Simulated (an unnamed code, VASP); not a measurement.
# Cross-check of Si7Sn13O40 (glassy 65SnO2-35SiO2 (mol %)) between VASP and the unnamed code

Aim: how closely do two programs agree when they are given the same cell, functional and k mesh? The structure shown is the start of the unnamed-code relaxation below; VASP solves that cell, so the two are compared at the walk's first step.

Main program and level: unnamed code; plane waves, with VASP 6.6.1 beside it; PBE.

## (1) The structure

The cell holds 60 atoms: 13 Sn, 7 Si and 40 O. Its edges and angles: a = 9.029 Å, b = 9.561 Å, c = 9.051 Å, α = 94.5°, β = 89.6°, γ = 90.4°. As first built, before any earlier steps moved the atoms or strained the cell (in the runner's words): 60 atoms (13 Sn, 7 Si, 40 O) placed at random at 4.63 g/cm^3, melted at 4000 K for 10 ps at fixed volume with the Morse and Coulomb pair potential with partial charges (Pedone, Malavasi, Menziani, Cormack and Segre, J. Phys. Chem. B 110, 11780 (2006)). Quenched from 4000 K to 300 K at 10 K/ps and fixed volume, held 10 ps at zero pressure, then minimised at fixed cell.

## (2) the unnamed code: relaxation, PBE

The unnamed code runs on its default PAW (the set named soft_2) files.

The two programs are compared at the cell with which this relaxation starts, whose forces are those of its first step.

The input, input.yaml:

```yaml
crystal:
  lattice:
    - [9.02931, -0.03283, 0.0317]
    - [-0.03283, 9.55398, -0.36714]
    - [0.0317, -0.36714, 9.04372]
  atoms:
    - { symbol: Sn, position: [0.41078, 0.89062, 0.47788] }
    - { symbol: Sn, position: [0.021, 0.7292, 0.38705] }
    - { symbol: Sn, position: [0.31238, 0.30116, 0.02054] }
    - { symbol: Sn, position: [0.99476, 0.40199, 0.15645] }
    - { symbol: Sn, position: [0.66228, 0.83499, 0.79667] }
    - { symbol: Sn, position: [0.60006, 0.5127, 0.98161] }
    - { symbol: Sn, position: [0.91945, 0.28405, 0.83317] }
    - { symbol: Sn, position: [0.31435, 0.6625, 0.17072] }
    - { symbol: Sn, position: [0.69188, 0.78383, 0.20545] }
    - { symbol: Sn, position: [0.33466, 0.95189, 0.9099] }
    - { symbol: Sn, position: [0.26893, 0.16833, 0.62752] }
    - { symbol: Sn, position: [0.65917, 0.14993, 0.0564] }
    - { symbol: Sn, position: [0.95874, 0.9626, 0.06153] }
    - { symbol: Si, position: [0.67923, 0.6117, 0.51898] }
    - { symbol: Si, position: [0.41679, 0.61633, 0.70226] }
    - { symbol: Si, position: [0.10982, 0.48035, 0.61645] }
    - { symbol: Si, position: [0.73674, 0.30234, 0.38493] }
    - { symbol: Si, position: [0.63876, 0.13871, 0.62872] }
    - { symbol: Si, position: [0.00745, 0.95354, 0.72524] }
    - { symbol: Si, position: [0.23278, 0.12655, 0.25027] }
    - { symbol: O, position: [0.29625, 0.08177, 0.40749] }
    - { symbol: O, position: [0.35099, 0.10122, 0.11114] }
    - { symbol: O, position: [0.54339, 0.61232, 0.19149] }
    - { symbol: O, position: [0.03151, 0.55962, 0.49009] }
    - { symbol: O, position: [0.75064, 0.17973, 0.49767] }
    - { symbol: O, position: [0.03245, 0.12169, 0.70046] }
    - { symbol: O, position: [0.92614, 0.79486, 0.19507] }
    - { symbol: O, position: [0.6806, 0.44636, 0.47642] }
    - { symbol: O, position: [0.52365, 0.88907, 0.29884] }
    - { symbol: O, position: [0.29812, 0.15944, 0.8486] }
    - { symbol: O, position: [0.61145, 0.96331, 0.61637] }
    - { symbol: O, position: [0.00538, 0.86309, 0.5711] }
    - { symbol: O, position: [0.68653, 0.71704, 0.9797] }
    - { symbol: O, position: [0.81341, 0.43184, 0.00656] }
    - { symbol: O, position: [0.25206, 0.76101, 0.37285] }
    - { symbol: O, position: [0.74787, 0.67514, 0.6728] }
    - { symbol: O, position: [0.85816, 0.93054, 0.82977] }
    - { symbol: O, position: [0.62586, 0.25346, 0.25293] }
    - { symbol: O, position: [0.10846, 0.9272, 0.87867] }
    - { symbol: O, position: [0.44052, 0.76925, 0.79593] }
    - { symbol: O, position: [0.5226, 0.50496, 0.77143] }
    - { symbol: O, position: [0.72304, 0.19412, 0.78156] }
    - { symbol: O, position: [0.49534, 0.65602, 0.53692] }
    - { symbol: O, position: [0.09793, 0.34677, 0.96698] }
    - { symbol: O, position: [0.88702, 0.16829, 0.02005] }
    - { symbol: O, position: [0.19585, 0.33979, 0.55596] }
    - { symbol: O, position: [0.55538, 0.99443, 0.92255] }
    - { symbol: O, position: [0.35067, 0.50826, 0.01175] }
    - { symbol: O, position: [0.74867, 0.97874, 0.14129] }
    - { symbol: O, position: [0.53493, 0.30767, 0.99165] }
    - { symbol: O, position: [0.08156, 0.04129, 0.22359] }
    - { symbol: O, position: [0.24321, 0.58431, 0.68933] }
    - { symbol: O, position: [0.76966, 0.693, 0.39092] }
    - { symbol: O, position: [0.97378, 0.44361, 0.72342] }
    - { symbol: O, position: [0.48308, 0.21047, 0.60822] }
    - { symbol: O, position: [0.29436, 0.956, 0.65583] }
    - { symbol: O, position: [0.20563, 0.29667, 0.22768] }
    - { symbol: O, position: [0.10068, 0.58322, 0.20652] }
    - { symbol: O, position: [0.90305, 0.32797, 0.32515] }
    - { symbol: O, position: [0.27898, 0.82412, 0.06345] }
kpoints:
  mp_grid: { grid: [1, 1, 1] }
hamiltonian:
  xc: pbe
scf:
  occupations: { method: fixed }
output:
  forces: true
  eigenvalues: true
  stress: true
relax:
  f_tol: 0.05
  max_steps: 70
```

The run is started by

```console
dft run input.yaml --threads 4 --pin off --max-ram 8192MiB --backend cpu --events-out ev --progress --plain --runs-dir out
```

Numbers of over 12 decimals in the logs are rounded to 6 here.

The log of the run:

```text
Warning: output.stress: scf.convergence.dr2_threshold = 1e-7 eV (the SCF's general default) is looser than the 6e-9 eV advised for a printed stress (1e-10 eV for each atom of the cell: 60). What an SCF threshold leaves in a stress goes as its square root, and in the free energy as the threshold itself, and one threshold admits the most on a small cell: [figures from the program's tests cut] Every solve of this run an [...]
Engine: dft, aarch64-unknown-linux-gnu
Pseudopotentials: kind: paw
Pseudopotential: Sn, paw, valence charge 14, recommended cutoff 420 eV (normal), Sn.paw
Pseudopotential: Si, paw, valence charge 4, recommended cutoff 420 eV (normal), Si.paw
Pseudopotential: O, paw, valence charge 6, recommended cutoff 420 eV (normal), O.paw
Functional definition: PBE
  parameter kappa = 0.804
  parameter beta = 0.066725
  exchange = pbe_x(kappa = kappa, mu = beta*pi^2/3)
  correlation = pbe_c(beta = beta)
Crystal: 60 atoms, lattice volume = 778.929 Å³
Basis set: ecut = 420 eV, 15195 PW (Γ), exchange–correlation on 128×128×128 points (8 copies of the dense FFT grid, shifted against one another)
Bands: 285, of which v1, the nominal top of the filled ones, is band 225 counted from 1 (224 counted from 0)
Symmetry: 1 space group operations
Space group: P1 (ITA 1), of the structure as read, at distance tolerance 9.2e-5 Å
k-points: 1
Non-local potential: Sn, projectors of the file, l = 0: 2, l = 1: 2, l = 2: 2, l = 3: 2
Non-local potential: Si, projectors of the file, l = 0: 2, l = 1: 2, l = 2: 2
Non-local potential: O, projectors of the file, l = 0: 2, l = 1: 2, l = 2: 1
PAW form: soft (Blöchl's): semilocal exchange-correlation on the pseudo side does not see the compensation charge
PAW one-centre angular grid: Sn, 590 points (default); XC on 64 Gauss nodes
PAW one-centre angular grid: Si, 110 points (default); XC on 64 Gauss nodes
PAW one-centre angular grid: O, 110 points (default); XC on 64 Gauss nodes
Initial density: superposition of atomic densities (neutral atoms: chi_scale 0, normalization atom), corrected by the library's trained network
Initial wavefunctions: pseudopotential atomic-orbital guess
Functional: x = pbe(κ = 0.804, μ = 0.219515), c = pbe(β = 0.066725)
SCF iter   1: F=—  HF=-105472.379941 eV  |F-HF|=—  |Δ(HF+E_count)|=         —  Δρ=3.24e-3  dr2=7.00e-2  ethr=1.77e-3  ⟨swp⟩=4.0  Hψ=1034  notcnv=0  defer=58
preconditioner: auto → Resta (q_TF=auto, 2.490 Å⁻¹)  ε∞=3.3  [insulator: Δε(μ)=1.566 eV  Ē_g=18.446 eV  n_scr=202 (ndim 8)  ℏωp=28.2 eV  f_vac=0.120  ε∞_Penn≈3.3]
SCF iter   2: F=—  HF=-105472.384427 eV  |F-HF|=—  |Δ(HF+E_count)|=   4.49e-3  Δρ=1.61e-3  dr2=1.29e-2  ethr=1.56e-5  ⟨swp⟩=2.0  Hψ=551  notcnv=0  defer=58
SCF iter   3: F=—  HF=-105472.386735 eV  |F-HF|=—  |Δ(HF+E_count)|=   2.31e-3  Δρ=6.76e-4  dr2=3.68e-3  ethr=2.87e-6  ⟨swp⟩=2.0  Hψ=353  notcnv=0  defer=58
SCF iter   4: F=—  HF=-105472.387071 eV  |F-HF|=—  |Δ(HF+E_count)|=   3.36e-4  Δρ=2.42e-4  dr2=4.67e-4  ethr=8.17e-7  ⟨swp⟩=2.0  Hψ=351  notcnv=0  defer=58
SCF iter   5: F=—  HF=-105472.387091 eV  |F-HF|=—  |Δ(HF+E_count)|=   2.03e-5  Δρ=1.12e-4  dr2=9.64e-5  ethr=1.04e-7  ⟨swp⟩=2.0  Hψ=378  notcnv=0  defer=58
SCF iter   6: F=-105472.387114 eV  HF=-105472.387122 eV  |F-HF|=8.20e-6  |Δ(HF+E_count)|=   3.06e-5  Δρ=5.70e-5  dr2=2.53e-5  ethr=1.39e-8  ⟨swp⟩=14.0  Hψ=1568  notcnv=0
SCF 1 converged in 6 iterations: F = -105472.387114 eV  dr2 = 2.53e-5
  greatest PAW one-centre occupation: 0.996 electrons in one spin orbital (limit 2), on the Sn atom at site 4 (counted from 0), in its partial waves of l = 2
relax step   1: F+E_penalty+E_count = -105472.38711365 eV  Δ(F+E_penalty+E_count) = +0.000e0 eV  max|allowed force component| = 3.777e-1 eV/Å  Δτ_max = 0.0000 Å  (6 SCF iters, dr2 threshold 6.25e-5 eV, accepted)
Initial density: handed on by an earlier stage of this run
Initial wavefunctions: those handed on with the density
iter 1 solved again at ethr=1.36e-5 eV; its pass at ethr=3.10e-3 eV (dr2=6.11e-2 eV) is discarded
[...]
atom  48  O      0.01444005    -0.01287112    -0.00879746
  atom  49  O      0.01320346    -0.00571952    -0.00144655
  atom  50  O     -0.01411161    -0.00556231     0.00837221
  atom  51  O      0.00290361     0.00032094     0.03614464
  atom  52  O     -0.00618144     0.04953330     0.00629170
  atom  53  O     -0.02867307     0.01664266     0.01326063
  atom  54  O     -0.00658476     0.01595521    -0.00973574
  atom  55  O      0.00840696     0.00483955     0.01169375
  atom  56  O      0.00550543     0.00453458    -0.00733565
  atom  57  O     -0.00703908    -0.01519738    -0.01411184
  atom  58  O      0.01507544     0.00729884     0.00383914
  atom  59  O      0.00043443    -0.02228097     0.02701250
  atom  60  O     -0.00492183    -0.01018073     0.01176734
  max |Σ_I F_I| component: 3.79e-5 eV/Å
--- Stress (GPa, compression-positive) ---
        3.349247       0.059716      -0.024227
        0.059716       3.262078       0.022921
       -0.024227       0.022920       3.329995
  P = ⅓ Tr σ = 3.3138 GPa (33.138 kbar)
--- Band table (eV) ---
  k-point 0: bands = [... 221 lower, 6.1574, 6.2366, 6.3355, 6.3599, 7.8184, 9.7570, 10.1139, 10.1987, ... 56 higher]
--- Relaxed structure (5 steps of the walk, 4 accepted, 0 SCFs on fresh bases) ---
  F+E_penalty+E_count = -105472.53717807 eV   max|allowed force component| = 4.953e-2 eV/Å
  atoms:
    - { symbol: Sn, position: [0.411991, 0.888745, 0.480019] }
    - { symbol: Sn, position: [0.021172, 0.730869, 0.384094] }
    - { symbol: Sn, position: [0.313533, 0.303507, 0.021076] }
    - { symbol: Sn, position: [0.995550, 0.401474, 0.157323] }
    - { symbol: Sn, position: [0.662571, 0.834117, 0.796795] }
    - { symbol: Sn, position: [0.600798, 0.512759, 0.979187] }
    - { symbol: Sn, position: [0.919588, 0.285457, 0.833467] }
    - { symbol: Sn, position: [0.317183, 0.663163, 0.172373] }
    - { symbol: Sn, position: [0.691591, 0.783812, 0.205394] }
    - { symbol: Sn, position: [0.334360, 0.951626, 0.910222] }
    - { symbol: Sn, position: [0.267981, 0.169369, 0.628042] }
    - { symbol: Sn, position: [0.660031, 0.150117, 0.056710] }
    - { symbol: Sn, position: [0.961091, 0.961866, 0.061650] }
    - { symbol: Si, position: [0.680592, 0.611182, 0.519509] }
    - { symbol: Si, position: [0.415010, 0.614808, 0.701233] }
    - { symbol: Si, position: [0.105588, 0.481226, 0.613908] }
    - { symbol: Si, position: [0.736599, 0.299966, 0.385856] }
    - { symbol: Si, position: [0.638676, 0.137640, 0.629925] }
    - { symbol: Si, position: [0.00728633, 0.954522, 0.723904] }
    - { symbol: Si, position: [0.234188, 0.127251, 0.252273] }
    - { symbol: O, position: [0.298893, 0.081232, 0.409585] }
    - { symbol: O, position: [0.352973, 0.101857, 0.112083] }
    - { symbol: O, position: [0.545235, 0.608719, 0.193500] }
    - { symbol: O, position: [0.026060, 0.559452, 0.486348] }
    - { symbol: O, position: [0.753131, 0.175775, 0.498438] }
    - { symbol: O, position: [0.032648, 0.123840, 0.698954] }
    - { symbol: O, position: [0.927192, 0.791488, 0.190052] }
    - { symbol: O, position: [0.680129, 0.444743, 0.477967] }
    - { symbol: O, position: [0.519911, 0.888259, 0.295468] }
    - { symbol: O, position: [0.297420, 0.160033, 0.849433] }
    - { symbol: O, position: [0.610496, 0.960884, 0.615240] }
    - { symbol: O, position: [0.00263126, 0.864913, 0.568122] }
    - { symbol: O, position: [0.688091, 0.716676, 0.979543] }
    - { symbol: O, position: [0.813959, 0.433056, 0.00754755] }
    - { symbol: O, position: [0.252468, 0.759415, 0.376094] }
    - { symbol: O, position: [0.750900, 0.673548, 0.674405] }
    - { symbol: O, position: [0.857154, 0.933195, 0.829870] }
    - { symbol: O, position: [0.622309, 0.252584, 0.254525] }
    - { symbol: O, position: [0.108105, 0.925534, 0.877798] }
    - { symbol: O, position: [0.439975, 0.767020, 0.798575] }
    - { symbol: O, position: [0.522892, 0.501023, 0.766506] }
    - { symbol: O, position: [0.722595, 0.192604, 0.784481] }
    - { symbol: O, position: [0.495160, 0.658052, 0.535617] }
    - { symbol: O, position: [0.099922, 0.351095, 0.964915] }
[...]
- { symbol: O, position: [0.770740, 0.694327, 0.391130] }
    - { symbol: O, position: [0.967860, 0.446032, 0.721490] }
    - { symbol: O, position: [0.483551, 0.212532, 0.608676] }
    - { symbol: O, position: [0.292735, 0.954563, 0.658316] }
    - { symbol: O, position: [0.207434, 0.299278, 0.230001] }
    - { symbol: O, position: [0.103036, 0.583175, 0.204990] }
    - { symbol: O, position: [0.904180, 0.324494, 0.326006] }
    - { symbol: O, position: [0.275041, 0.825988, 0.066346] }
```

Elapsed: 27 s, on 4 threads of Arm Neoverse V2, shared host; peak memory 0.98 GiB.

In the SCF lines HF is the Harris–Foulkes energy and dr2 the Hartree energy of the density residual, in eV; the loop may stop once dr2 is under the threshold and the program's other checks hold. Hψ counts applications of the Hamiltonian.

## (3) VASP: single point, PBE, start cell, pair 1

The same cell, functional and mesh now go to VASP, with its own data sets.

Lines of VASP's logs that name or quote its potential files are left out.

The input, INCAR:

```
SYSTEM = Si7Sn13O40
PREC = Accurate
ENCUT = 520
EDIFF = 1E-06
NELM = 120
ISMEAR = 0
SIGMA = 0.01
LREAL = Auto
ALGO = Normal
GGA = PE
NBANDS = 272
LORBIT = 11
LWAVE = .FALSE.
LCHARG = .FALSE.
ISIF = 2
LASPH = .TRUE.
GGA_COMPAT = .FALSE.
EFERMI = MIDGAP
NCORE = 2
```

The input, POSCAR:

```
Si7Sn13O40
1.0
    9.0293100000     -0.0328300000      0.0317000000
   -0.0328300000      9.5539800000     -0.3671400000
    0.0317000000     -0.3671400000      9.0437200000
Sn Si O
13 7 40
Direct
    0.4107833264      0.8906169745      0.4778851274
    0.0209949940      0.7292029164      0.3870480308
    0.3123755862      0.3011621005      0.0205409220
    0.9947646020      0.4019890812      0.1564458247
    0.6622829563      0.8349852357      0.7966701877
    0.6000585609      0.5126961074      0.9816103763
    0.9194516327      0.2840465337      0.8331680136
    0.3143471576      0.6624986669      0.1707223306
    0.6918823803      0.7838349995      0.2054513530
    0.3346553382      0.9518909320      0.9098986548
    0.2689279698      0.1683293228      0.6275156032
    0.6591682464      0.1499319198      0.0563982931
    0.9587390196      0.9626002753      0.0615252394
    0.6792246815      0.6116967767      0.5189841052
    0.4167951275      0.6163307976      0.7022627064
    0.1098232791      0.4803472289      0.6164469138
    0.7367366110      0.3023360033      0.3849350809
    0.6387557056      0.1387064821      0.6287209403
    0.0074551328      0.9535406728      0.7252376892
    0.2327775813      0.1265469055      0.2502710590
    0.2962537637      0.0817703272      0.4074904921
    0.3509902495      0.1012172495      0.1111417105
    0.5433895169      0.6123252493      0.1914901881
    0.0315125173      0.5596167348      0.4900924333
    0.7506359243      0.1797322254      0.4976703979
    0.0324488339      0.1216908099      0.7004583220
    0.9261407198      0.7948649242      0.1950710601
    0.6806003615      0.4463644167      0.4764193496
    0.5236518424      0.8890647716      0.2988384732
    0.2981217499      0.1594353018      0.8485982115
    0.6114516598      0.9633125084      0.6163710881
    0.0053748594      0.8630907310      0.5711040090
    0.6865291152      0.7170440160      0.9796955862
    0.8134142382      0.4318424607      0.0065638266
    0.2520640809      0.7610086684      0.3728450561
    0.7478685403      0.6751391859      0.6728053465
    0.8581547955      0.9305353395      0.8297728410
    0.6258621210      0.2534553340      0.2529284146
    0.1084563558      0.9272006746      0.8786731997
    0.4405235248      0.7692479661      0.7959287884
    0.5226006660      0.5049603325      0.7714330713
    0.7230449777      0.1941160673      0.7815641403
    0.4953442446      0.6560184047      0.5369193412
    0.0979289830      0.3467698853      0.9669813691
    0.8870211987      0.1682946573      0.0200547041
    0.1958545430      0.3397897909      0.5559594763
    0.5553804440      0.9944272788      0.9225505070
    0.3506706152      0.5082622491      0.0117525911
    0.7486677340      0.9787389707      0.1412915768
    0.5349318380      0.3076661203      0.9916493655
    0.0815641206      0.0412881416      0.2235886279
    0.2432113912      0.5843078454      0.6893306052
    0.7696556110      0.6929979405      0.3909153734
    0.9737766691      0.4436125209      0.7234190334
    0.4830744891      0.2104736201      0.6082187223
    0.2943631090      0.9560042939      0.6558314616
    0.2056327676      0.2966661418      0.2276827952
    0.1006832419      0.5832153757      0.2065223198
    0.9030546023      0.3279705016      0.3251520679
    0.2789852812      0.8241229462      0.0634500698
```

The input, KPOINTS:

```
Automatic mesh
0
Gamma
1 1 1
0 0 0
```

PAW data sets: Sn_d, Si and O (PBE family, release 64).

The run is started by

```console
mpirun -np 8 vasp_gam
```

The log of the run:

```text
[banner, memory and clock lines left out]
running    8 mpi-ranks, on    1 nodes
[...]
LDA part: xc-table for (Slater+PW92), standard interpolation
 POSCAR, INCAR and KPOINTS ok, starting setup
[...]
entering main loop
       N       E                     dE             d eps       ncg     rms          rms(c)
DAV:   1     0.117201197250E+05    0.11720E+05   -0.18422E+05   544   0.264E+03
DAV:   2     0.223478984838E+04   -0.94853E+04   -0.90699E+04   592   0.828E+02
DAV:   3    -0.172896419753E+03   -0.24077E+04   -0.22667E+04   592   0.337E+02
DAV:   4    -0.447874857825E+03   -0.27498E+03   -0.26822E+03   632   0.126E+02
[...]
DAV:  16    -0.395412742940E+03   -0.58650E-06   -0.41537E-05   672   0.258E-02    0.893E-03
DAV:  17    -0.395412743919E+03   -0.97942E-06   -0.23542E-05   712   0.170E-02    0.613E-03
DAV:  18    -0.395412743611E+03    0.30825E-06   -0.42827E-06   504   0.848E-03
   1 F= -.39541274E+03 E0= -.39541274E+03  d E =0.000000E+00
```

OUTCAR, selected parts (step 3):

```text
  Total       28.0500298     27.6559240     28.1808769      0.5998313     -0.0309398     -0.8419154
  in kB       57.6960805     56.8854447     57.9652199      1.2337925     -0.0636400     -1.7317351
  external PRESSURE =      57.5155817 kB  Pullay stress =       0.0000000 kB

 POSITION                                       TOTAL-FORCE (eV/Angst)
 -----------------------------------------------------------------------------------
      3.69500      8.32000      4.00790         0.056717     -0.079472      0.107213
      0.17790      6.82400      3.23330        -0.098891      0.192191     -0.138751
      2.81130      2.85950      0.08510         0.017104      0.093726      0.031471
      8.97380      3.75050      1.29880        -0.088370      0.025783      0.070568
      5.97780      7.66320      6.91930        -0.005862      0.045247     -0.003307
      5.43240      4.51820      8.70820         0.094017     -0.011417     -0.009795
      8.31910      2.37770      7.45980        -0.011449     -0.023709     -0.070245
      2.82200      6.25650      1.31070         0.061676     -0.118197      0.195313
      6.22800      7.39060      1.59220         0.081621     -0.033053      0.001296
      3.01930      8.74930      7.89000        -0.009615      0.009813     -0.120555
      2.44260      1.36900      5.62180        -0.230376      0.046206     -0.012032
      5.94870      1.39010      0.47590        -0.099134     -0.033105     -0.096458
      8.62710      9.14260      0.23340         0.109849     -0.205989     -0.215210
      6.12930      5.63130      4.49050        -0.074951     -0.020346     -0.108144
[...]
-----------------------------------------------------------------------------------
    total drift:                                0.023387     -0.004980      0.014742

  FREE ENERGIE OF THE ION-ELECTRON SYSTEM (eV)
  ---------------------------------------------------
  free  energy   TOTEN  =      -395.4127436108 eV

  energy  without entropy=     -395.4127436108  energy(sigma->0) =     -395.41274361

[... 3 further parts left out ...]
[key lines of the parts left out:]
E-fermi :   4.5673
```

The run ends at a pressure of 5.75 GPa, with forces up to 0.49 eV/Å.

(Continued in part 2 of 3.)

[Lines on the potential files, build, host, timing and source positions are cut from VASP's logs without a mark.]

[Logs are printed without paths, hosts, clocks, repeated set-up lines and the standing remarks that a program may print on its own settings, such as how far it seeks lower states.]

[Hosts, paths, dates, database ids (printed as entryN), source tags and the programs' standing remarks are cut or masked in the printed files.]

[VASP runs that did not converge can be left out without a line of their own.]
